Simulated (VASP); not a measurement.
# LiMg (P4/mmm) in VASP: further runs, part 2 of 2

VASP 6.6.1.

### 3 Single point, r2SCAN (biaxial strain in the a-b plane: -6.0 %)

POSCAR reads:

```
LiMg
1.0
    3.2260478180      0.0000000000      0.0000000000
    0.0000000000      3.2260478180      0.0000000000
    0.0000000000      0.0000000000      3.5531434697
Li Mg
1 1
Direct
    0.0000000000      0.0000000000      0.0000000000
    0.5000000000      0.5000000000      0.5000000000
```

INCAR.step1 reads:

```
SYSTEM = LiMg
ALGO     = Normal         ! electronic algorithm
EDIFF    = 1E-5           ! SCF threshold, eV
ENCUT    = 970            ! plane-wave cutoff, eV
GGA      = PE             ! functional
GGA_COMPAT= .FALSE.      
ISMEAR   = 0              ! smearing method
LASPH    = .TRUE.         ! aspherical terms in the spheres
LCHARG   = .FALSE.        ! write CHGCAR
LREAL    = .FALSE.        ! projectors in reciprocal space
LWAVE    = .TRUE.         ! write WAVECAR
NBANDS   = 14             ! bands
NELM     = 120            ! most SCF steps
PREC     = Accurate       ! precision mode
SIGMA    = 0.1            ! smearing width, eV
```

INCAR.step2 reads:

```
SYSTEM = LiMg
ALGO     = Normal         ! electronic algorithm
EDIFF    = 1E-6           ! SCF threshold, eV
ENCUT    = 970            ! plane-wave cutoff, eV
GGA_COMPAT= .FALSE.      
ISIF     = 2              ! what is computed and relaxed
ISMEAR   = 0              ! smearing method
ISTART   = 1            
LASPH    = .TRUE.         ! aspherical terms in the spheres
LCHARG   = .TRUE.         ! write CHGCAR
LELF     = .TRUE.         ! ELF
LMIXTAU  = .TRUE.       
LREAL    = .FALSE.        ! projectors in reciprocal space
LVHAR    = .TRUE.       
LWAVE    = .FALSE.        ! write WAVECAR
METAGGA  = R2SCAN         ! meta-GGA
NBANDS   = 14             ! bands
NELM     = 120            ! most SCF steps
PREC     = Accurate       ! precision mode
SIGMA    = 0.1            ! smearing width, eV
```

KPOINTS reads:

```
k-points
0
G
  12 12 12
  0 0 0
```

Potentials or basis: VASP PAW PBE potentials, release 64 (Li_sv, Mg_sv).

The run is started by

```console
> cat potpaw_PBE.64/Li_sv/POTCAR potpaw_PBE.64/Mg_sv/POTCAR > POTCAR
> cp INCAR.step1 INCAR
> mpirun -np 1 vasp_std > vasp.out
> cp INCAR.step2 INCAR
> mpirun -np 1 vasp_std > vasp.out
```

OUTCAR:

```text
SYSTEM = LiMg
   EDIFF = 1E-6
   ENCUT = 970
   ISIF = 2
   ISMEAR = 0
   ISTART = 1
   LASPH = .TRUE.
   LREAL = .FALSE.
   METAGGA = R2SCAN
   NELM = 120
   PREC = Accurate

 ion  position               nearest neighbor table
   1  0.000  0.000  0.000-
   2  0.500  0.500  0.500-

  LATTYP: Found a simple tetragonal cell.
 ALAT       =     3.2260478180
 C/A-ratio  =     1.1013920655

  Lattice vectors:

 A1 = (   3.2260478180,   0.0000000000,   0.0000000000)
 A2 = (   0.0000000000,   3.2260478180,   0.0000000000)
 A3 = (   0.0000000000,   0.0000000000,   3.5531434697)

Analysis of symmetry for initial positions (statically):
=====================================================================
 Subroutine PRICEL returns:
 Original cell was already a primitive cell.

 Routine SETGRP: Setting up the symmetry group for a
 simple tetragonal supercell.

 Subroutine GETGRP returns: Found 16 space group operations
 (whereof 16 operations were pure point group operations)
 out of a pool of 16 trial point group operations.

[... 174 lines left out ...]
      3     -41.7928      2.00000
      4     -41.7895      2.00000
      5     -41.7895      2.00000
      6      -4.1544      2.00000
      7       6.2171      0.00000
      8       7.6774      0.00000
      9       8.8118      0.00000
     10       8.8118      0.00000
     11       9.0824      0.00000
     12      16.3304      0.00000
     13      19.7553      0.00000
     14      19.7553      0.00000
[... 377 lines left out ...]
      1     -76.6894      2.00000
      2     -45.4824      2.00000
      3     -41.8032      2.00000
      4     -41.8001      2.00000
      5     -41.7905      2.00000
      6      -0.3733      2.00000
      7       1.7550      1.99986
      8       4.8891      0.00000
      9       6.9893      0.00000
     10      10.1464      0.00000
     11      12.7630      0.00000
     12      12.9109      0.00000
     13      14.4360      0.00000
     14      15.0544      0.00000

 [... further k-points ...]

------------------------ aborting loop because EDIFF is reached ----------------------------------------

  FORCE on cell =-STRESS in cart. coord.  units (eV):
  Direction    XX          YY          ZZ          XY          YZ          ZX
  --------------------------------------------------------------------------------------
  -------------------------------------------------------------------------------------
  Total        0.6987840      0.6987840      0.4707760      0.0000000      0.0000000      0.0000000
  in kB       30.2760468     30.2760468     20.3971990      0.0000000      0.0000000      0.0000000
  external PRESSURE =      26.9830976 kB  Pullay stress =       0.0000000 kB

 VOLUME and BASIS-vectors are now :
 -----------------------------------------------------------------------------
  energy-cutoff  :      970.00
  volume of cell :       36.98
      direct lattice vectors                 reciprocal lattice vectors
     3.226047818  0.000000000  0.000000000     0.309976806  0.000000000  0.000000000
     0.000000000  3.226047818  0.000000000     0.000000000  0.309976806  0.000000000
     0.000000000  0.000000000  3.553143470     0.000000000  0.000000000  0.281440929

 POSITION                                       TOTAL-FORCE (eV/Angst)
 -----------------------------------------------------------------------------------
      0.00000      0.00000      0.00000         0.000000      0.000000      0.000000
      1.61302      1.61302      1.77657         0.000000      0.000000      0.000000
 -----------------------------------------------------------------------------------
    total drift:                                0.000000      0.000000      0.000000

  FREE ENERGIE OF THE ION-ELECTRON SYSTEM (eV)
  ---------------------------------------------------
  free  energy   TOTEN  =        -6.6457517366 eV

  energy  without entropy=       -6.6418647070  energy(sigma->0) =       -6.64380822
```

OUTCAR.step1:

```text
SYSTEM = LiMg
   EDIFF = 1E-5
   ENCUT = 970
   GGA = PE
   ISMEAR = 0
   LASPH = .TRUE.
   LREAL = .FALSE.
[... 630 lines left out ...]
      0.00000      0.00000      0.00000         0.000000      0.000000      0.000000
      1.61302      1.61302      1.77657         0.000000      0.000000      0.000000
 -----------------------------------------------------------------------------------
    total drift:                                0.000000      0.000000      0.000000

  FREE ENERGIE OF THE ION-ELECTRON SYSTEM (eV)
  ---------------------------------------------------
  free  energy   TOTEN  =        -3.5114932551 eV

  energy  without entropy=       -3.5073033986  energy(sigma->0) =       -3.50939833
```

Wall time 6.2 min (1 thread of Intel Xeon 6975P-C (Granite Rapids), shared host); peak memory 0.38 GiB.

Results:

- Free energy: -6.6458 eV
- Pressure: 2.7 GPa
- Band gap on the k mesh: zero (an odd number of electrons rules out a gap without spin polarisation)

Levels at points of the mesh, in eV from the Fermi level:
```csv
k point,band 4,band 5,band 6,band 7,band 8,band 9,band 10,band 11
"(0.00, 0.00, 0.00)",-43.81,-43.81,-6.18,4.19,5.65,6.79,6.79,7.06
"(0.50, 0.00, 0.00)",-43.82,-43.81,-3.36,-2.12,7.12,8.43,8.77,9.53
"(0.50, 0.50, 0.00)",-43.83,-43.81,-0.32,-0.32,1.35,2.66,10.51,11.36
"(0.00, 0.00, 0.50)",-43.81,-43.81,-4.11,-2.50,9.06,9.06,9.26,10.38
"(0.50, 0.00, 0.50)",-43.82,-43.81,-0.95,-0.77,0.42,2.34,12.19,13.15
"(0.50, 0.50, 0.50)",-43.83,-43.82,2.52,2.52,2.53,2.84,2.84,3.31
```

Caveat: the cell differs from its parent crystal (biaxial strain in the a-b plane: -6.0 %); the PAW data sets were made with another functional, which shifts forces and pressure a little.
